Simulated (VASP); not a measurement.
# LaSb2Au (P4/nmm) in VASP: a series of runs

Runs on LaSb2Au. Level: r2SCAN. Tasks: single point.

All numbers are computed with VASP 6.6.1; they aren't measurements. Logs are shortened: lines on timing, memory, paths and dates and some standing lists are left out, and cuts for length are marked.

## (1) The cell of the first run

The structure is tetragonal, space group P4/nmm (No. 129). Conventional cell: a = 4.470 Å, b = 4.470 Å, c = 10.617 Å, α = 90.00°, β = 90.00°, γ = 90.00°. Within 4.5 Å of La (site symmetry 4mm) lie 9 Sb at 3.30 to 4.48 Å and 4 Au at 3.51 Å and 4 La at 4.47 Å. Sb (site symmetry 4mm) has 4 Au at 2.85 Å and 4 La at 3.30 Å within 3.8 Å. Within 4.2 Å of Sb (site symmetry -4m2) lie 8 Sb at 3.16 to 4.18 Å and 4 La at 3.43 Å. Within 3.8 Å of Au (site symmetry -4m2) lie 4 Sb at 2.85 Å and 4 Au at 3.16 Å and 4 La at 3.51 Å.

## (2) Single point, r2SCAN

Input file POSCAR:

```
LaSb2Au
1.0
    4.4695880328      0.0000000000      0.0000000000
    0.0000000000      4.4695880328      0.0000000000
    0.0000000000      0.0000000000     10.6172076097
La Sb Au
2 4 2
Direct
    0.5000000000      0.0000000000      0.7445612590
    0.0000000000      0.5000000000      0.2554387410
    0.5000000000      0.0000000000      0.1669864969
    0.0000000000      0.5000000000      0.8330135031
    0.0000000000      0.0000000000      0.5000000000
    0.5000000000      0.5000000000      0.5000000000
    0.0000000000      0.0000000000      0.0000000000
    0.5000000000      0.5000000000      0.0000000000
```

Input file INCAR.step1:

```
PREC = Accurate ; ENCUT = 550
ISMEAR = -1 ; SIGMA = 0.1
LREAL = False ; LASPH = True
NELM = 200 ; NBANDS = 42
GGA = PE ; ALGO = Normal
EDIFF = 1E-5 ; LWAVE = True
LCHARG = False ; GGA_COMPAT = False
LMAXMIX = 6
```

Input file INCAR.step2:

```
PREC = Accurate ; ENCUT = 550
EDIFF = 1E-6 ; ISMEAR = -1
SIGMA = 0.1 ; LREAL = False
LASPH = True ; NELM = 200
ALGO = Normal ; ISIF = 2
LWAVE = False ; LCHARG = True
METAGGA = R2SCAN ; LMIXTAU = True
LELF = True ; LVHAR = True
NBANDS = 42 ; ISTART = 1
GGA_COMPAT = False ; LMAXMIX = 6
```

Input file KPOINTS:

```
Automatic mesh
0
Gamma
  7 7 3
```

Potentials or basis: VASP PAW PBE potentials, release 64 (La, Sb, Au).

The run is started by

```
$ cat potpaw_PBE.64/La/POTCAR potpaw_PBE.64/Sb/POTCAR potpaw_PBE.64/Au/POTCAR > POTCAR
$ cp INCAR.step1 INCAR
$ mpirun -np 1 vasp_std > vasp.out
$ cp INCAR.step2 INCAR
$ mpirun -np 1 vasp_std > vasp.out
```

OUTCAR:

```text
PREC = Accurate
   ENCUT = 550
   EDIFF = 1E-6
   ISMEAR = -1
   LREAL = False
   LASPH = True
   NELM = 200
   ISIF = 2
   METAGGA = R2SCAN
   ISTART = 1

 ion  position               nearest neighbor table
   1  0.500  0.000  0.745-   4 3.30   4 3.30   4 3.30   4 3.30   6 3.43   6 3.43   5 3.43   5 3.43
                             7 3.51   8 3.51   7 3.51   8 3.51
   2  0.000  0.500  0.255-   3 3.30   3 3.30   3 3.30   3 3.30   5 3.43   6 3.43   6 3.43   5 3.43
                             7 3.51   8 3.51   8 3.51   7 3.51
   3  0.500  0.000  0.167-   7 2.85   8 2.85   8 2.85   7 2.85   2 3.30   2 3.30   2 3.30   2 3.30
[... 7 lines left out ...]
   7  0.000  0.000  0.000-   3 2.85   4 2.85   4 2.85   3 2.85   8 3.16   8 3.16   8 3.16   8 3.16
                             1 3.51   2 3.51   2 3.51   1 3.51
   8  0.500  0.500  0.000-   3 2.85   4 2.85   3 2.85   4 2.85   7 3.16   7 3.16   7 3.16   7 3.16
                             2 3.51   1 3.51   2 3.51   1 3.51

  LATTYP: Found a simple tetragonal cell.
 ALAT       =     4.4695880328
 C/A-ratio  =     2.3754331567

  Lattice vectors:

 A1 = (   4.4695880328,   0.0000000000,   0.0000000000)
 A2 = (   0.0000000000,   4.4695880328,   0.0000000000)
 A3 = (   0.0000000000,   0.0000000000,  10.6172076097)

Analysis of symmetry for initial positions (statically):
=====================================================================
 Subroutine PRICEL returns:
 Original cell was already a primitive cell.

 Routine SETGRP: Setting up the symmetry group for a
 simple tetragonal supercell.

 Subroutine GETGRP returns: Found 16 space group operations
 (whereof  8 operations were pure point group operations)
 out of a pool of 16 trial point group operations.

The static configuration has the point symmetry D_2d.
 The point group associated with its full space group is D_4h.

Analysis of symmetry for dynamics (positions and initial velocities):
=====================================================================
 Subroutine PRICEL returns:
 Original cell was already a primitive cell.

 Routine SETGRP: Setting up the symmetry group for a
 simple tetragonal supercell.

 Subroutine GETGRP returns: Found 16 space group operations
 (whereof  8 operations were pure point group operations)
 out of a pool of 16 trial point group operations.

The dynamic configuration has the point symmetry D_2d.
 The point group associated with its full space group is D_4h.

[... 108 lines left out ...]
   NSW    =      0    number of steps for IOM
   IBRION =     -1    ionic relax: 0-MD 1-quasi-New 2-CG
   NFREE  =      0    steps in history (QN), initial steepest desc. (CG)
   ISIF   =      2    stress and relaxation
   ISYM   =      2    0-nonsym 1-usesym 2-fastsym
   POTIM  = 0.5000    time-step for ionic-motion
   TEBEG  =    0.0;   TEEND  =   0.0 temperature during run
   PSTRESS=    0.0 pullay stress
   NELECT =      64.0000    total number of electrons
   NUPDOWN=      -1.0000    fix difference up-down
   EMIN   =  10.00;   EMAX   =-10.00  energy-range for DOS
   EFERMI =   0.00;   METHOD = LEGACY
   ISMEAR =    -1;   SIGMA  =   0.10  broadening in eV -4-tet -1-fermi 0-gaus
   EFERMI_NEDOS =   21; number of points for ismear=-14 and -15
   IALGO  =     38    algorithm
   IMIX   =      4    mixing-type and parameters
     AMIX     =   0.40;   BMIX     =  1.00
     AMIX_MAG =   1.60;   BMIX_MAG =  1.00
  volume/ion in A,a.u.               =      26.51       178.92
  Fermi-wavevector in a.u.,A,eV,Ry     =   1.098044  2.075002 16.404551  1.205701
  Thomas-Fermi vector in A             =   2.234415
   LORBIT       =      0    0 simple, 1 ext, 2 COOP (PROOUT), +10 PAW based schemes
   METAGGA = R2SCAN    functional components
   LHFCALC =     F    Hartree Fock is set to
   AEXX    =    0.0000 exact exchange contribution
   IVDW    =     0    specifies the selected vdW correction
   LEPSILON=     F    determine dielectric tensor
   LRPA    =     F    only Hartree local field effects (RPA)
 non-spin polarized calculation
  energy-cutoff  :      550.00
  volume of cell :      212.10
 maximum number of plane-waves:      6230
 NGX is ok and might be reduce to    36
   NGX = 17   NGY = 17   NGZ = 41

 number of electron      64.0000004 magnetization

 Free energy of the ion-electron system (eV)
  ---------------------------------------------------
  ext. energy  EPLUGINS =         0.00000000
  ---------------------------------------------------
  free energy    TOTEN  =      -270.48427678 eV

  energy without entropy =     -270.40263768  energy(sigma->0) =     -270.44345723

 E-fermi :   8.2873     XC(G=0): -11.0007

 val. band max:        8.2603896951   @ k =   0.1429   0.0000   0.0000
 cond. band min:       8.3816825798   @ k =   0.1429   0.0000   0.0000
 fundamental gap:      0.1212928847
 Fermi energy:         8.2872683553

 k-point     1 :       0.0000    0.0000    0.0000
  band No.  band energies     occupation
      1     -25.5674      2.00000
      2     -25.5664      2.00000
      3      -9.0259      2.00000
      4      -8.9344      2.00000
      5      -8.8415      2.00000
      6      -8.8415      2.00000
[... 889 lines left out ...]
     41      10.7716      0.00000
     42      10.7862      0.00000

------------------------ aborting loop because EDIFF is reached ----------------------------------------

  FORCE on cell =-STRESS in cart. coord.  units (eV):
  Direction    XX          YY          ZZ          XY          YZ          ZX
  --------------------------------------------------------------------------------------
  -------------------------------------------------------------------------------------
  Total       -0.1610232     -0.1610232     -0.1523663      0.0000000      0.0000000      0.0000000
  in kB       -1.2163361     -1.2163361     -1.1509441      0.0000000      0.0000000      0.0000000
  external PRESSURE =      -1.1945388 kB  Pullay stress =       0.0000000 kB

 VOLUME and BASIS-vectors are now :
 -----------------------------------------------------------------------------
  energy-cutoff  :      550.00
  volume of cell :      212.10
      direct lattice vectors                 reciprocal lattice vectors
     4.469588033  0.000000000  0.000000000     0.223734266  0.000000000  0.000000000
     0.000000000  4.469588033  0.000000000     0.000000000  0.223734266  0.000000000
     0.000000000  0.000000000 10.617207610     0.000000000  0.000000000  0.094186724

 POSITION                                       TOTAL-FORCE (eV/Angst)
 -----------------------------------------------------------------------------------
      2.23479      0.00000      7.90516        -0.000000      0.000000      0.002737
      0.00000      2.23479      2.71205         0.000000      0.000000     -0.002737
      2.23479      0.00000      1.77293        -0.000000      0.000000      0.001612
      0.00000      2.23479      8.84428        -0.000000      0.000000     -0.001612
      0.00000      0.00000      5.30860        -0.000000     -0.000000      0.000000
      2.23479      2.23479      5.30860        -0.000000      0.000000      0.000000
      0.00000      0.00000      0.00000        -0.000000      0.000000      0.000000
      2.23479      2.23479      0.00000        -0.000000     -0.000000      0.000000
 -----------------------------------------------------------------------------------
    total drift:                                0.000000      0.000000     -0.000000

  FREE ENERGIE OF THE ION-ELECTRON SYSTEM (eV)
  ---------------------------------------------------
  free  energy   TOTEN  =      -270.4842767829 eV

  energy  without entropy=     -270.4026376793  energy(sigma->0) =     -270.44345723
```

OSZICAR.step1:

```text
N       E                     dE             d eps       ncg     rms          rms(c)
DAV:   1     0.610060854893E+03    0.61006E+03   -0.23999E+04  1680   0.189E+03
DAV:   2     0.103573694952E+03   -0.50649E+03   -0.46423E+03  2016   0.358E+02
DAV:   3    -0.176983766059E+02   -0.12127E+03   -0.11314E+03  2266   0.177E+02
DAV:   4    -0.387533484490E+02   -0.21055E+02   -0.19277E+02  3128   0.694E+01
DAV:   5    -0.411827955822E+02   -0.24294E+01   -0.22738E+01  3136   0.212E+01    0.122E+01
DAV:   6    -0.391912300651E+02    0.19916E+01   -0.37844E+01  2936   0.364E+01    0.118E+01
DAV:   7    -0.391150068300E+02    0.76223E-01   -0.53189E+00  2840   0.161E+01    0.664E+00
DAV:   8    -0.390495029880E+02    0.65504E-01   -0.16641E+00  2752   0.713E+00    0.175E+00
DAV:   9    -0.390371846041E+02    0.12318E-01   -0.20028E-01  2896   0.318E+00    0.602E-01
DAV:  10    -0.390341093827E+02    0.30752E-02   -0.25412E-02  2800   0.934E-01    0.325E-01
DAV:  11    -0.390337941026E+02    0.31528E-03   -0.50050E-03  3104   0.440E-01    0.645E-02
DAV:  12    -0.390337998269E+02   -0.57243E-05   -0.35143E-04  2584   0.964E-02    0.190E-02
DAV:  13    -0.390338023737E+02   -0.25468E-05   -0.61051E-05  2376   0.485E-02
   1 F= -.39033802E+02 E0= -.38990133E+02  d E =-.873379E-01
```

Run time: 23 min. Hardware: 1 thread of Oxide Virtual Turin-like, shared host; peak memory 0.46 GiB.

Results:

```yaml
Free_energy: -270.4843 eV
Pressure: -0.1 GPa
Band_gap_on_the_k_mesh: zero (bands 32 and 33 overlap by 0.75 eV)
```

Forces on the atoms (eV/Å):
```
La   0.000  0.000  0.003
La   0.000  0.000 -0.003
Sb   0.000  0.000  0.002
Sb   0.000  0.000 -0.002
Sb   0.000  0.000  0.000
Sb   0.000  0.000  0.000
Au   0.000  0.000  0.000
Au   0.000  0.000  0.000
```

Levels at points of the mesh, in eV from the Fermi level:
| k point | band 30 | band 31 | band 32 | band 33 | band 34 | band 35 |
| --- | --- | --- | --- | --- | --- | --- |
| (0.00, 0.00, 0.00) | -0.53 | 0.12 | 0.51 | 0.51 | 1.52 | 1.98 |

Caveat: the PAW data sets were made with another functional, which shifts forces and pressure a little; spin-orbit coupling is left out, which moves the levels of the heavy elements.

## (3) Single point, r2SCAN

This run uses another cell than the first one, of 24.92 Å³/atom.

Input file POSCAR:

```
LaSb2Au
1.0
    4.3783463500      0.0000000000      0.0000000000
    0.0000000000      4.3783463500      0.0000000000
    0.0000000000      0.0000000000     10.4004690900
La Sb Au
2 4 2
Direct
    0.5000000000      0.0000000000      0.7449799862
    0.0000000000      0.5000000000      0.2550200138
    0.5000000000      0.0000000000      0.1722096667
    0.0000000000      0.5000000000      0.8277903333
    0.0000000000      0.0000000000      0.5000000000
    0.5000000000      0.5000000000      0.5000000000
    0.0000000000      0.0000000000      0.0000000000
    0.5000000000      0.5000000000      0.0000000000
```

Input file INCAR.step1:

```
PREC     = Accurate       # precision mode
ENCUT    = 550            # plane-wave cutoff, eV
ISMEAR   = -1             # smearing method
SIGMA    = 0.1            # smearing width, eV
LREAL    = False          # projectors in reciprocal space
LASPH    = True           # aspherical terms in the spheres
NELM     = 200            # most SCF steps
NBANDS   = 42             # bands
GGA      = PE             # functional
ALGO     = Normal         # electronic algorithm
EDIFF    = 1E-5           # SCF threshold, eV
LWAVE    = True           # write WAVECAR
LCHARG   = False          # write CHGCAR
GGA_COMPAT= False        
LMAXMIX  = 6              # l up to which the mixer works
```

Input file INCAR.step2:

```
PREC     = Accurate       # precision mode
ENCUT    = 550            # plane-wave cutoff, eV
EDIFF    = 1E-6           # SCF threshold, eV
ISMEAR   = -1             # smearing method
SIGMA    = 0.1            # smearing width, eV
LREAL    = False          # projectors in reciprocal space
LASPH    = True           # aspherical terms in the spheres
NELM     = 200            # most SCF steps
ALGO     = Normal         # electronic algorithm
ISIF     = 2              # what is computed and relaxed
LWAVE    = False          # write WAVECAR
LCHARG   = True           # write CHGCAR
METAGGA  = R2SCAN         # meta-GGA
LMIXTAU  = True         
LELF     = True           # ELF
LVHAR    = True         
NBANDS   = 42             # bands
ISTART   = 1            
GGA_COMPAT= False        
LMAXMIX  = 6              # l up to which the mixer works
```

Input file KPOINTS:

```
Automatic mesh
0
Gamma
  8 8 4
```

Potentials or basis: VASP PAW PBE potentials, release 64 (La, Sb, Au).

The run is started by

```
$ cat potpaw_PBE.64/La/POTCAR potpaw_PBE.64/Sb/POTCAR potpaw_PBE.64/Au/POTCAR > POTCAR
$ cp INCAR.step1 INCAR
$ mpirun -np 1 vasp_std > vasp.out
$ cp INCAR.step2 INCAR
$ mpirun -np 1 vasp_std > vasp.out
```

It took 40 min on 1 thread of Oxide Virtual Turin-like, shared host; peak memory 0.6 GiB.

It converged, with:

```
Free energy            : -270.3001 eV
Pressure               : 4.9 GPa
Band gap on the k mesh : zero (bands 32 and 33 overlap by 0.86 eV)
```

Forces on the atoms (eV/Å):
```
La   0.000  0.000 -0.002
La   0.000  0.000  0.002
Sb   0.000  0.000  0.002
Sb   0.000  0.000 -0.002
Sb   0.000  0.000  0.000
Sb   0.000  0.000  0.000
Au   0.000  0.000  0.000
Au   0.000  0.000  0.000
```

Stress tensor (GPa, compression positive):
```
4.95 0.00 0.00
0.00 4.95 0.00
0.00 0.00 4.75
```

Levels at points of the mesh, in eV from the Fermi level:
| k point | band 28 | band 29 | band 30 | band 31 | band 32 | band 33 | band 34 | band 35 | band 36 | band 37 |
| --- | --- | --- | --- | --- | --- | --- | --- | --- | --- | --- |
| (0.00, 0.00, 0.00) | -1.75 | -1.43 | -0.73 | 0.16 | 0.48 | 0.48 | 1.53 | 2.10 | 2.13 | 2.13 |
| (0.50, 0.00, 0.00) | -1.76 | -1.52 | -1.52 | -0.89 | -0.89 | -0.32 | -0.32 | 2.39 | 2.39 | 2.39 |
| (0.50, 0.50, 0.00) | -2.67 | -2.09 | -2.09 | -1.90 | -1.90 | 1.92 | 1.92 | 2.52 | 2.52 | 2.54 |
| (0.00, 0.00, 0.50) | -1.82 | -1.25 | -1.16 | 0.05 | 0.54 | 0.54 | 1.01 | 2.05 | 2.19 | 2.19 |
| (0.50, 0.00, 0.50) | -1.67 | -0.78 | -0.78 | -0.65 | -0.65 | 0.18 | 0.18 | 1.64 | 1.64 | 2.37 |
| (0.50, 0.50, 0.50) | -2.33 | -2.10 | -2.10 | -1.94 | -1.94 | 2.07 | 2.07 | 2.18 | 2.18 | 2.40 |

Caveat: the cell stands under pressure; the PAW data sets were made with another functional, which shifts forces and pressure a little; spin-orbit coupling is left out, which moves the levels of the heavy elements.

The gap in the log of VASP goes by the Fermi energy; the results here count the filled bands.